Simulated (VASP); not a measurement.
# Pb (P6_3/mmc) in VASP: vibrations by perturbation theory with LDA

Aim: the vibrations by perturbation theory of Pb with LDA.

All numbers are computed with VASP 6.6.1; they aren't measurements. Logs are shortened: lines on timing, memory, paths and dates and some standing lists are left out, and cuts for length are marked.

### Step 1. The cell of the first run

The structure is hexagonal, space group P6_3/mmc (No. 194). Conventional cell: a = 3.424 Å, b = 3.424 Å, c = 5.702 Å, α = 90.00°, β = 90.00°, γ = 120.00°. Within 4.5 Å of Pb (site symmetry -6m2) lie 12 Pb at 3.42 to 3.47 Å.

This isn't the form of Pb at room conditions, which is fcc.

### Step 2. Vibrations by perturbation theory, LDA

Input file INCAR:

```
SYSTEM = Pb
ALGO = Normal
EDIFF = 1E-8
ENCUT = 520
IBRION = 8
ISIF = 2
ISMEAR = 1
LASPH = .TRUE.
LCHARG = .TRUE.
LREAL = .FALSE.
LWAVE = .FALSE.
NBANDS = 21
NELM = 60
NSW = 1
PREC = Accurate
SIGMA = 0.27211
```

Input file KPOINTS:

```
k-points
0
G
  12 12 8
  0 0 0
```

Input file POSCAR:

```
Pb
1.0
    3.4237646987      0.0000000000      0.0000000000
   -1.7118823494      2.9650672057      0.0000000000
    0.0000000000      0.0000000000      5.7015073060
Pb
2
Direct
    0.3333333333      0.6666666667      0.2500000000
    0.6666666667      0.3333333333      0.7500000000
```

Potentials or basis: VASP PAW LDA potentials, release 64 (Pb_d).

Run with:

```sh
$ cat potpaw_LDA.64/Pb_d/POTCAR > POTCAR
$ mpirun -np 1 vasp_std > vasp.out
```

OUTCAR:

```text
SYSTEM = Pb
   EDIFF = 1E-8
   ENCUT = 520
   IBRION = 8
   ISIF = 2
   ISMEAR = 1
   LASPH = .TRUE.
   LREAL = .FALSE.
   NELM = 60
   NSW = 1
   PREC = Accurate

 ion  position               nearest neighbor table
   1  0.333  0.667  0.250-   2 3.47   2 3.47   2 3.47   2 3.47   2 3.47   2 3.47
   2  0.667  0.333  0.750-   1 3.47   1 3.47   1 3.47   1 3.47   1 3.47   1 3.47

  LATTYP: Found a hexagonal cell.
 ALAT       =     3.4237646987
 C/A-ratio  =     1.6652742836

  Lattice vectors:

 A1 = (   3.4237646987,   0.0000000000,   0.0000000000)
 A2 = (  -1.7118823494,   2.9650672057,   0.0000000000)
 A3 = (   0.0000000000,   0.0000000000,   5.7015073060)

Analysis of symmetry for initial positions (statically):
=====================================================================
 Subroutine PRICEL returns:
 Original cell was already a primitive cell.

 Routine SETGRP: Setting up the symmetry group for a
 hexagonal supercell.

 Subroutine GETGRP returns: Found 24 space group operations
 (whereof 12 operations were pure point group operations)
 out of a pool of 24 trial point group operations.

The static configuration has the point symmetry D_3d.
 The point group associated with its full space group is D_6h.

Analysis of symmetry for dynamics (positions and initial velocities):
=====================================================================
 Subroutine PRICEL returns:
 Original cell was already a primitive cell.

 Routine SETGRP: Setting up the symmetry group for a
 hexagonal supercell.

 Subroutine GETGRP returns: Found 24 space group operations
 (whereof 12 operations were pure point group operations)
 out of a pool of 24 trial point group operations.

The dynamic configuration has the point symmetry D_3d.
 The point group associated with its full space group is D_6h.

 Subroutine INISYM returns: Found 24 space group operations
 (whereof 12 operations are pure point group operations),
 and found     1 'primitive' translations

----------------------------------------------------------------------------------------

                                     Primitive cell

  volume of cell :      57.8799

  direct lattice vectors                    reciprocal lattice vectors
     3.423764699  0.000000000  0.000000000     0.292076147  0.168630242  0.000000000
    -1.711882349  2.965067206  0.000000000     0.000000000  0.337260484  0.000000000
     0.000000000  0.000000000  5.701507306     0.000000000  0.000000000  0.175392216

  length of vectors
     3.423764699  3.423764699  5.701507306     0.337260484  0.337260484  0.175392216

  position of ions in fractional coordinates (direct lattice)
     0.333333333  0.666666667  0.250000000
     0.666666667  0.333333333  0.750000000

  ion indices of the primitive-cell ions
   primitive index   ion index
                 1           1
                 2           2

----------------------------------------------------------------------------------------

 KPOINTS: k-points

Automatic generation of k-mesh.
 Grid dimensions read from file:
 generate k-points for:   12   12    8

 Generating k-lattice:

  Cartesian coordinates                     Fractional coordinates (reciprocal lattice)
     0.024339679  0.014052520  0.000000000     0.083333333  0.000000000  0.000000000
     0.000000000  0.028105040  0.000000000     0.000000000  0.083333333  0.000000000
     0.000000000  0.000000000  0.021924027     0.000000000  0.000000000  0.125000000

  Length of vectors
     0.028105040  0.028105040  0.021924027

  Shift w.r.t. Gamma in fractional coordinates (k-lattice)
     0.000000000  0.000000000  0.000000000

 Subroutine IBZKPT returns following result:
 ===========================================

 Found     95 irreducible k-points:

 Following reciprocal coordinates:
            Coordinates               Weight
  0.000000  0.000000  0.000000      1.000000
  0.083333  0.000000  0.000000      6.000000
  0.166667 -0.000000  0.000000      6.000000
  0.250000  0.000000  0.000000      6.000000
  0.333333  0.000000  0.000000      6.000000
  0.416667 -0.000000  0.000000      6.000000
[... 16 lines left out ...]
  0.250000  0.000000  0.125000     12.000000
  0.333333  0.000000  0.125000     12.000000
 [... further k-points ...]
   k-points           NKPTS =     95   k-points in BZ     NKDIM =     95   number of bands    NBANDS=     21
   number of dos      NEDOS =    301   number of ions     NIONS =      2
   total plane-waves  NPLWV =  32928
   dimension x,y,z NGX =    28 NGY =   28 NGZ =   42
   dimension x,y,z NGXF=    56 NGYF=   56 NGZF=   84
   ions per type =               2
   NGX,Y,Z   is equivalent  to a cutoff of  13.60, 13.60, 12.25 a.u.
   NGXF,Y,Z  is equivalent  to a cutoff of  27.19, 27.19, 24.49 a.u.
 SYSTEM =  Pb
   PREC   = accura    normal or accurate (medium, high low for compatibility)
   ISTART =      0    job   : 0-new  1-cont  2-samecut
   ICHARG =      2    charge: 1-file 2-atom 10-const
   ISPIN  =      1    spin polarized calculation?
   LNONCOLLINEAR =      F non collinear calculations
   LSORBIT =      F    spin-orbit coupling
   LASPH  =      T    aspherical Exc in radial PAW
   ENCUT  =  520.0 eV  38.22 Ry    6.18 a.u.   6.37  6.37 10.60*2*pi/ulx,y,z
   NELM   =     60;   NELMIN=  2; NELMDL= -5     # of ELM steps
   EDIFF  = 0.1E-07   stopping-criterion for ELM
   LREAL  =      F    real-space projection
   EDIFFG = 0.1E-06   stopping-criterion for IOM
   NSW    =      1    number of steps for IOM
   IBRION =      8    ionic relax: 0-MD 1-quasi-New 2-CG
   NFREE  =      0    steps in history (QN), initial steepest desc. (CG)
   ISIF   =      2    stress and relaxation
   ISYM   =      2    0-nonsym 1-usesym 2-fastsym
   POTIM  = 0.5000    time-step for ionic-motion
   TEBEG  =    0.0;   TEEND  =   0.0 temperature during run
   PSTRESS=    0.0 pullay stress
   NELECT =      28.0000    total number of electrons
   NUPDOWN=      -1.0000    fix difference up-down
   EMIN   =  10.00;   EMAX   =-10.00  energy-range for DOS
   EFERMI =   0.00;   METHOD = LEGACY
   ISMEAR =     1;   SIGMA  =   0.27  broadening in eV -4-tet -1-fermi 0-gaus
   EFERMI_NEDOS =   21; number of points for ismear=-14 and -15
   IALGO  =     38    algorithm
   IMIX   =      4    mixing-type and parameters
     AMIX     =   0.40;   BMIX     =  1.00
     AMIX_MAG =   1.60;   BMIX_MAG =  1.00
  volume/ion in A,a.u.               =      28.94       195.30
  Fermi-wavevector in a.u.,A,eV,Ry     =   1.285143  2.428568 22.471281  1.651593
  Thomas-Fermi vector in A             =   2.417295
   LORBIT       =      0    0 simple, 1 ext, 2 COOP (PROOUT), +10 PAW based schemes
   GGA     = CA    functional components
   LHFCALC =     F    Hartree Fock is set to
   AEXX    =    0.0000 exact exchange contribution
   IVDW    =     0    specifies the selected vdW correction
   LEPSILON=     F    determine dielectric tensor
   LRPA    =     F    only Hartree local field effects (RPA)
 non-spin polarized calculation
 Methfessel and Paxton  Order N= 1 SIGMA  =   0.27
  energy-cutoff  :      520.00
  volume of cell :       57.88
 maximum number of plane-waves:      1582
 NGX is ok and might be reduce to    28
   NGX = 13   NGY = 13   NGZ = 21

--------------------------------------- Ionic step        1  -------------------------------------------

 number of electron      28.0000004 magnetization

 Free energy of the ion-electron system (eV)
  ---------------------------------------------------
  ext. energy  EPLUGINS =         0.00000000
  ---------------------------------------------------
  free energy    TOTEN  =        -8.48282149 eV

  energy without entropy =       -8.47606211  energy(sigma->0) =       -8.48056836

 E-fermi :   7.4951     XC(G=0): -10.6812

 val. band max:        7.4482700191   @ k =   0.1667   0.1667   0.5000
 cond. band min:       7.5038044535   @ k =   0.2500   0.0000   0.0000
 fundamental gap:      0.0555344344
 Fermi energy:         7.4951173911

 k-point     1 :       0.0000    0.0000    0.0000
  band No.  band energies     occupation
      1      -9.5536      2.00000
      2      -9.5227      2.00000
      3      -9.4875      2.00000
      4      -9.4875      2.00000
      5      -9.4644      2.00000
      6      -9.4644      2.00000
[... 565 lines left out ...]
     20      16.0471      0.00000
     21      17.7375      0.00000

 [... further k-points ...]
[... 5 lines left out ...]
  --------------------------------------------------------------------------------------
  -------------------------------------------------------------------------------------
  Total        0.0196498      0.0196498      0.0163762     -0.0000000      0.0000000     -0.0000000
  in kB        0.5439277      0.5439277      0.4533094     -0.0000000      0.0000000     -0.0000000
  external PRESSURE =       0.5137216 kB  Pullay stress =       0.0000000 kB

 VOLUME and BASIS-vectors are now :
 -----------------------------------------------------------------------------
  energy-cutoff  :      520.00
  volume of cell :       57.88
      direct lattice vectors                 reciprocal lattice vectors
     3.423764699  0.000000000  0.000000000     0.292076147  0.168630242  0.000000000
    -1.711882349  2.965067206  0.000000000     0.000000000  0.337260484  0.000000000
     0.000000000  0.000000000  5.701507306     0.000000000  0.000000000  0.175392216

 POSITION                                       TOTAL-FORCE (eV/Angst)
 -----------------------------------------------------------------------------------
     -0.00000      1.97671      1.42538         0.000000      0.000000      0.000000
      1.71188      0.98836      4.27613        -0.000000     -0.000000      0.000000
 -----------------------------------------------------------------------------------
    total drift:                               -0.000000      0.000000      0.000000

  FREE ENERGIE OF THE ION-ELECTRON SYSTEM (eV)
  ---------------------------------------------------
  free  energy   TOTEN  =        -8.4828214906 eV

  energy  without entropy=       -8.4760621052  energy(sigma->0) =       -8.48056836

[... ionic steps 2 to 3 ...]

--------------------------------------- Ionic step        4  -------------------------------------------

------------------------ aborting loop because EDIFF is reached ----------------------------------------

[... ionic steps 5 to 5 ...]

--------------------------------------- Ionic step        6  -------------------------------------------

 Free energy of the ion-electron system (eV)
  ---------------------------------------------------
  ---------------------------------------------------
  free energy    TOTEN  =        -0.36043014 eV

  energy without entropy =       -0.36043014

------------------------ aborting loop because EDIFF is reached ----------------------------------------

 INTERNAL STRAIN TENSOR  FOR ION    1  DIRECTION 3   (eV/Angst):
 -----------------------------------------------------------------------------
    -0.00673 -0.00000 -0.00000
    -0.00000 -0.00673 -0.00000
    -0.00000  0.00000  0.01078

 INTERNAL STRAIN TENSOR FOR ION    2 for displacements in x,y,z  (eV/Angst):
          X           Y           Z          XY          YZ          ZX
  --------------------------------------------------------------------------------
  x    -0.00000     0.00000     0.00000     0.06396     0.00000     0.00000
  y     0.06396    -0.06396    -0.00000     0.00000     0.00000     0.00000
  z     0.00000     0.00000     0.00000     0.00000     0.00000     0.00000

 SECOND DERIVATIVES (NOT SYMMETRIZED)
 ------------------------------------
               1X          1Y          1Z          2X          2Y          2Z
  1X    -0.100730    0.000000    0.000000    0.100730   -0.000000    0.000000
  1Y     0.000000   -0.100730    0.000000   -0.000000    0.100730    0.000000
  1Z     0.000000    0.000000   -2.228552    0.000000    0.000000    2.228552
  2X     0.100730   -0.000000    0.000000   -0.100730    0.000000    0.000000
  2Y    -0.000000    0.100730    0.000000    0.000000   -0.100730    0.000000
  2Z     0.000000    0.000000    2.228552    0.000000    0.000000   -2.228552

 Eigenvectors and eigenvalues of the dynamical matrix
 ----------------------------------------------------

   1 f  =    2.292885 THz    14.406618 2PiTHz   76.482396 cm-1     9.482604 meV
             X         Y         Z           dx          dy          dz
     -0.000000  1.976711  1.425377     0.000000    0.000000   -0.707107
      1.711882  0.988356  4.276130     0.000000    0.000000    0.707107
[... 11 lines left out ...]
   4 f  =    0.000000 THz     0.000000 2PiTHz    0.000000 cm-1     0.000000 meV
             X         Y         Z           dx          dy          dz
     -0.000000  1.976711  1.425377     0.000000    0.000000    0.707107
      1.711882  0.988356  4.276130     0.000000    0.000000    0.707107

   5 f/i=    0.000000 THz     0.000000 2PiTHz    0.000000 cm-1     0.000000 meV
             X         Y         Z           dx          dy          dz
     -0.000000  1.976711  1.425377     0.243349   -0.663914    0.000000
      1.711882  0.988356  4.276130     0.243349   -0.663914    0.000000

   6 f/i=    0.000000 THz     0.000000 2PiTHz    0.000000 cm-1     0.000000 meV
             X         Y         Z           dx          dy          dz
     -0.000000  1.976711  1.425377     0.663914    0.243349    0.000000
      1.711882  0.988356  4.276130     0.663914    0.243349    0.000000

--------------------------------------------------------------------------------------------------------

 ELASTIC MODULI CONTR FROM IONIC RELAXATION (kBar)
 Direction    XX          YY          ZZ          XY          YZ          ZX
 --------------------------------------------------------------------------------
 XX          -1.1241      1.1241      0.0000      0.0000      0.0000      0.0000
 YY           1.1241     -1.1241     -0.0000      0.0000     -0.0000     -0.0000
 ZZ           0.0000     -0.0000     -0.0000     -0.0000     -0.0000     -0.0000
 XY           0.0000      0.0000     -0.0000     -1.1241      0.0000      0.0000
 YZ           0.0000     -0.0000     -0.0000      0.0000     -0.0000     -0.0000
 ZX           0.0000     -0.0000     -0.0000      0.0000     -0.0000     -0.0000
 --------------------------------------------------------------------------------
```

Wall time 14 min (1 thread of Intel Xeon Platinum 8488C (Sapphire Rapids), shared host); peak memory 0.83 GiB.

Results:

```yaml
Highest_phonon_frequency_at_Γ: 76 cm⁻¹
```

Phonon frequencies in cm⁻¹ (negative: imaginary):
```csv
q point,frequencies
"(0.000, 0.000, 0.000)",0 0 0 16 16 76
```

Caveat: spin-orbit coupling is left out, which moves the levels of the heavy elements.
